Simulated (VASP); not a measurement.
# ZrW2 (Fd-3m) in VASP: single point with r2SCAN

Aim: the single point of ZrW2 with r2SCAN.

All numbers are computed with VASP 6.6.1; they aren't measurements. Logs are shortened: lines on timing, memory, paths and dates and some standing lists are left out, and cuts for length are marked.

## 1. The crystal as given

Symmetry: Fd-3m, No. 227, cubic system. The conventional cell has a = 7.630 Å, b = 7.630 Å, c = 7.630 Å, α = 90.00°, β = 90.00°, γ = 90.00°. Around Zr (site symmetry -43m) lie 12 W at 3.16 Å and 4 Zr at 3.30 Å. W (site symmetry -3m) has 6 W at 2.70 Å as nearest neighbours.

## 2. Single point, r2SCAN

The input, POSCAR:

```
ZrW2
1.0
    0.0000000000      3.8150000000      3.8150000000
    3.8150000000      0.0000000000      3.8150000000
    3.8150000000      3.8150000000      0.0000000000
Zr W
2 4
Direct
    0.0000000000      0.0000000000      0.0000000000
    0.2500000000      0.2500000000      0.2500000000
    0.6250000000      0.6250000000      0.6250000000
    0.1250000000      0.6250000000      0.6250000000
    0.6250000000      0.6250000000      0.1250000000
    0.6250000000      0.1250000000      0.6250000000
```

The input, INCAR.step1:

```
SYSTEM = ZrW2
PREC = Accurate
ENCUT = 520
ISMEAR = 1
SIGMA = 0.1
LREAL = .False.
LASPH = .True.
NELM = 100
NBANDS = 49
GGA = PE
ALGO = Normal
EDIFF = 1E-4
LWAVE = .True.
LCHARG = .False.
```

The input, INCAR.step2:

```
SYSTEM = ZrW2
PREC = Accurate
ENCUT = 520
EDIFF = 1E-6
ISMEAR = 1
SIGMA = 0.1
LREAL = .False.
LASPH = .True.
NELM = 100
ALGO = Normal
ISIF = 2
LWAVE = .False.
LCHARG = .False.
METAGGA = R2SCAN
LMIXTAU = .True.
NBANDS = 49
ISTART = 1
```

The input, KPOINTS:

```
Automatic mesh
0
Gamma
  5 5 5
  0 0 0
```

Potentials or basis: VASP PAW PBE potentials, release 64 (Zr_sv, W_sv).

Started as:

```
$ cat potpaw_PBE.64/Zr_sv/POTCAR potpaw_PBE.64/W_sv/POTCAR > POTCAR
$ cp INCAR.step1 INCAR
$ mpirun -np 1 vasp_std > vasp.out
$ cp INCAR.step2 INCAR
$ mpirun -np 1 vasp_std > vasp.out
```

OUTCAR:

```text
SYSTEM = ZrW2
   PREC = Accurate
   ENCUT = 520
   EDIFF = 1E-6
   ISMEAR = 1
   LREAL = .False.
   LASPH = .True.
   NELM = 100
   ISIF = 2
   METAGGA = R2SCAN
   ISTART = 1

 ion  position               nearest neighbor table
   1  0.000  0.000  0.000-   3 3.16   5 3.16   6 3.16   3 3.16   4 3.16   5 3.16   3 3.16   4 3.16
                             6 3.16   4 3.16   5 3.16   6 3.16   2 3.30   2 3.30   2 3.30   2 3.30
   2  0.250  0.250  0.250-   4 3.16   5 3.16   6 3.16   3 3.16   4 3.16   6 3.16   3 3.16   4 3.16
                             5 3.16   3 3.16   5 3.16   6 3.16   1 3.30   1 3.30   1 3.30   1 3.30
   3  0.625  0.625  0.625-   4 2.70   5 2.70   6 2.70   5 2.70   6 2.70   4 2.70   1 3.16   2 3.16
                             1 3.16   2 3.16   1 3.16   2 3.16
   4  0.125  0.625  0.625-   3 2.70   5 2.70   6 2.70   3 2.70   5 2.70   6 2.70   2 3.16   1 3.16
                             1 3.16   2 3.16   2 3.16   1 3.16
   5  0.625  0.625  0.125-   3 2.70   3 2.70   4 2.70   6 2.70   6 2.70   4 2.70   1 3.16   2 3.16
                             1 3.16   2 3.16   1 3.16   2 3.16
   6  0.625  0.125  0.625-   3 2.70   5 2.70   3 2.70   4 2.70   5 2.70   4 2.70   2 3.16   1 3.16
                             2 3.16   2 3.16   1 3.16   1 3.16

  LATTYP: Found a face centered cubic cell.
 ALAT       =     7.6300000000

  Lattice vectors:

 A1 = (   0.0000000000,   3.8150000000,   3.8150000000)
 A2 = (   3.8150000000,   0.0000000000,   3.8150000000)
 A3 = (   3.8150000000,   3.8150000000,   0.0000000000)

Analysis of symmetry for initial positions (statically):
=====================================================================
 Subroutine PRICEL returns:
 Original cell was already a primitive cell.

 Routine SETGRP: Setting up the symmetry group for a
 face centered cubic supercell.

 Subroutine GETGRP returns: Found 48 space group operations
 (whereof 24 operations were pure point group operations)
 out of a pool of 48 trial point group operations.

The static configuration has the point symmetry T_d .
 The point group associated with its full space group is O_h .

Analysis of symmetry for dynamics (positions and initial velocities):
=====================================================================
 Subroutine PRICEL returns:
 Original cell was already a primitive cell.

 Routine SETGRP: Setting up the symmetry group for a
 face centered cubic supercell.

 Subroutine GETGRP returns: Found 48 space group operations
 (whereof 24 operations were pure point group operations)
 out of a pool of 48 trial point group operations.

The dynamic configuration has the point symmetry T_d .
 The point group associated with its full space group is O_h .

 Subroutine INISYM returns: Found 48 space group operations
 (whereof 24 operations are pure point group operations),
 and found     1 'primitive' translations

----------------------------------------------------------------------------------------

                                     Primitive cell

  volume of cell :     111.0487

  direct lattice vectors                    reciprocal lattice vectors
     0.000000000  3.815000000  3.815000000    -0.131061599  0.131061599  0.131061599
     3.815000000  0.000000000  3.815000000     0.131061599 -0.131061599  0.131061599
     3.815000000  3.815000000  0.000000000     0.131061599  0.131061599 -0.131061599

  length of vectors
     5.395224740  5.395224740  5.395224740     0.227005348  0.227005348  0.227005348

  position of ions in fractional coordinates (direct lattice)
     0.000000000  0.000000000  0.000000000
     0.250000000  0.250000000  0.250000000
     0.625000000  0.625000000  0.625000000
     0.125000000  0.625000000  0.625000000
     0.625000000  0.625000000  0.125000000
     0.625000000  0.125000000  0.625000000

  ion indices of the primitive-cell ions
   primitive index   ion index
                 1           1
                 2           2
                 3           3
                 4           4
                 5           5
                 6           6

----------------------------------------------------------------------------------------

 KPOINTS: Automatic mesh

Automatic generation of k-mesh.
 Grid dimensions read from file:
 generate k-points for:    5    5    5

 Generating k-lattice:

  Cartesian coordinates                     Fractional coordinates (reciprocal lattice)
    -0.026212320  0.026212320  0.026212320     0.200000000  0.000000000  0.000000000
     0.026212320 -0.026212320  0.026212320     0.000000000  0.200000000  0.000000000
     0.026212320  0.026212320 -0.026212320     0.000000000  0.000000000  0.200000000

  Length of vectors
     0.045401070  0.045401070  0.045401070

  Shift w.r.t. Gamma in fractional coordinates (k-lattice)
     0.000000000  0.000000000  0.000000000

 Subroutine IBZKPT returns following result:
 ===========================================

 Found     10 irreducible k-points:

 Following reciprocal coordinates:
            Coordinates               Weight
  0.000000  0.000000  0.000000      1.000000
  0.200000  0.000000  0.000000      8.000000
  0.400000  0.000000  0.000000      8.000000
  0.200000  0.200000  0.000000      6.000000
  0.400000  0.200000  0.000000     24.000000
 -0.400000  0.200000  0.000000     24.000000
 -0.200000  0.200000  0.000000     12.000000
  0.400000  0.400000  0.000000      6.000000
 -0.400000  0.400000  0.000000     12.000000
 -0.400000  0.400000  0.200000     24.000000
   k-points           NKPTS =     10   k-points in BZ     NKDIM =     10   number of bands    NBANDS=     49
   number of dos      NEDOS =    301   number of ions     NIONS =      6
   total plane-waves  NPLWV =  64000
   dimension x,y,z NGX =    40 NGY =   40 NGZ =   40
   dimension x,y,z NGXF=    80 NGYF=   80 NGZF=   80
   ions per type =               2   4
   NGX,Y,Z   is equivalent  to a cutoff of  12.33, 12.33, 12.33 a.u.
   NGXF,Y,Z  is equivalent  to a cutoff of  24.65, 24.65, 24.65 a.u.
 SYSTEM =  ZrW2
   PREC   = accura    normal or accurate (medium, high low for compatibility)
   ISTART =      1    job   : 0-new  1-cont  2-samecut
   ICHARG =      0    charge: 1-file 2-atom 10-const
   ISPIN  =      1    spin polarized calculation?
   LNONCOLLINEAR =      F non collinear calculations
   LSORBIT =      F    spin-orbit coupling
   LASPH  =      T    aspherical Exc in radial PAW
   ENCUT  =  520.0 eV  38.22 Ry    6.18 a.u.  10.03 10.03 10.03*2*pi/ulx,y,z
   NELM   =    100;   NELMIN=  2; NELMDL=  0     # of ELM steps
   EDIFF  = 0.1E-05   stopping-criterion for ELM
   LREAL  =      F    real-space projection
   EDIFFG = 0.1E-04   stopping-criterion for IOM
   NSW    =      0    number of steps for IOM
   IBRION =     -1    ionic relax: 0-MD 1-quasi-New 2-CG
   NFREE  =      0    steps in history (QN), initial steepest desc. (CG)
   ISIF   =      2    stress and relaxation
   ISYM   =      2    0-nonsym 1-usesym 2-fastsym
   POTIM  = 0.5000    time-step for ionic-motion
   TEBEG  =    0.0;   TEEND  =   0.0 temperature during run
   PSTRESS=    0.0 pullay stress
   NELECT =      80.0000    total number of electrons
   NUPDOWN=      -1.0000    fix difference up-down
   EMIN   =  10.00;   EMAX   =-10.00  energy-range for DOS
   EFERMI =   0.00;   METHOD = LEGACY
   ISMEAR =     1;   SIGMA  =   0.10  broadening in eV -4-tet -1-fermi 0-gaus
   EFERMI_NEDOS =   21; number of points for ismear=-14 and -15
   IALGO  =     38    algorithm
   IMIX   =      4    mixing-type and parameters
     AMIX     =   0.40;   BMIX     =  1.00
     AMIX_MAG =   1.60;   BMIX_MAG =  1.00
  volume/ion in A,a.u.               =      18.51       124.90
  Fermi-wavevector in a.u.,A,eV,Ry     =   1.467575  2.773314 29.303904  2.153776
  Thomas-Fermi vector in A             =   2.583176
   LORBIT       =      0    0 simple, 1 ext, 2 COOP (PROOUT), +10 PAW based schemes
   METAGGA = R2SCAN    functional components
   LHFCALC =     F    Hartree Fock is set to
   AEXX    =    0.0000 exact exchange contribution
   IVDW    =     0    specifies the selected vdW correction
   LEPSILON=     F    determine dielectric tensor
   LRPA    =     F    only Hartree local field effects (RPA)
 non-spin polarized calculation
 Methfessel and Paxton  Order N= 1 SIGMA  =   0.10
  energy-cutoff  :      520.00
  volume of cell :      111.05
 maximum number of plane-waves:      3002
   NGX = 21   NGY = 21   NGZ = 21

 number of electron      80.0000002 magnetization

 Free energy of the ion-electron system (eV)
  ---------------------------------------------------
  ext. energy  EPLUGINS =         0.00000000
  ---------------------------------------------------
  free energy    TOTEN  =      -251.79047058 eV

  energy without entropy =     -251.79032592  energy(sigma->0) =     -251.79042236

 E-fermi :   9.4777     XC(G=0): -13.6469

 val. band max:        9.4522171047   @ k =  -0.4000   0.4000   0.2000
 cond. band min:       9.6671913543   @ k =   0.4000   0.4000   0.0000
 fundamental gap:      0.2149742496
 Fermi energy:         9.4776630162

 k-point     1 :       0.0000    0.0000    0.0000
  band No.  band energies     occupation
      1     -65.8205      2.00000
      2     -65.6593      2.00000
      3     -65.6593      2.00000
      4     -65.6593      2.00000
      5     -40.4444      2.00000
      6     -40.3759      2.00000
[... 41 lines left out ...]
     48      12.3108      0.00000
     49      13.6861      0.00000

 k-point     2 :       0.2000    0.0000    0.0000
  band No.  band energies     occupation
      1     -65.8094      2.00000
      2     -65.6706      2.00000
      3     -65.6593      2.00000
      4     -65.6593      2.00000
      5     -40.4399      2.00000
      6     -40.3807      2.00000
[... 41 lines left out ...]
     48      12.3860      0.00000
     49      13.6501      0.00000

 k-point     3 :       0.4000    0.0000    0.0000
  band No.  band energies     occupation
      1     -65.7859      2.00000
      2     -65.6945      2.00000
      3     -65.6593      2.00000
      4     -65.6593      2.00000
      5     -40.4304      2.00000
      6     -40.3908      2.00000
[... 353 lines left out ...]
     48      13.0139      0.00000
     49      13.1080      0.00000

 k-point    10 :      -0.4000    0.4000    0.2000
  band No.  band energies     occupation
      1     -65.7605      2.00000
      2     -65.7202      2.00000
      3     -65.6593      2.00000
      4     -65.6593      2.00000
      5     -40.4196      2.00000
      6     -40.4021      2.00000
[... 41 lines left out ...]
     48      13.0375      0.00000
     49      13.2570      0.00000

------------------------ aborting loop because EDIFF is reached ----------------------------------------

  FORCE on cell =-STRESS in cart. coord.  units (eV):
  Direction    XX          YY          ZZ          XY          YZ          ZX
  --------------------------------------------------------------------------------------
  -------------------------------------------------------------------------------------
  Total        0.4217827      0.4217827      0.4217827      0.0000000      0.0000000     -0.0000000
  in kB        6.0853525      6.0853525      6.0853525      0.0000000      0.0000000     -0.0000000
  external PRESSURE =       6.0853525 kB  Pullay stress =       0.0000000 kB

 VOLUME and BASIS-vectors are now :
 -----------------------------------------------------------------------------
  energy-cutoff  :      520.00
  volume of cell :      111.05
      direct lattice vectors                 reciprocal lattice vectors
     0.000000000  3.815000000  3.815000000    -0.131061599  0.131061599  0.131061599
     3.815000000  0.000000000  3.815000000     0.131061599 -0.131061599  0.131061599
     3.815000000  3.815000000  0.000000000     0.131061599  0.131061599 -0.131061599

 POSITION                                       TOTAL-FORCE (eV/Angst)
 -----------------------------------------------------------------------------------
      0.00000      0.00000      0.00000         0.000000     -0.000000     -0.000000
      1.90750      1.90750      1.90750        -0.000000      0.000000      0.000000
      4.76875      4.76875      4.76875        -0.000000     -0.000000     -0.000000
      4.76875      2.86125      2.86125        -0.000000      0.000000     -0.000000
      2.86125      2.86125      4.76875        -0.000000      0.000000     -0.000000
      2.86125      4.76875      2.86125        -0.000000      0.000000     -0.000000
 -----------------------------------------------------------------------------------
    total drift:                                0.000000      0.000000      0.000000

  FREE ENERGIE OF THE ION-ELECTRON SYSTEM (eV)
  ---------------------------------------------------
  free  energy   TOTEN  =      -251.7904705781 eV

  energy  without entropy=     -251.7903259215  energy(sigma->0) =     -251.79042236
```

Wall time 2.4 min (1 thread of Intel Xeon Platinum 8488C (Sapphire Rapids), shared host); peak memory 0.27 GiB.

What came out:

* Free energy: -251.7905 eV
* Pressure: 0.6 GPa
* Band gap on the k mesh: none (metal or under the smearing width)

Caveat: the PAW data sets were made with another functional, which shifts forces and pressure a little. Spin-orbit coupling is left out, which matters for the levels of W.
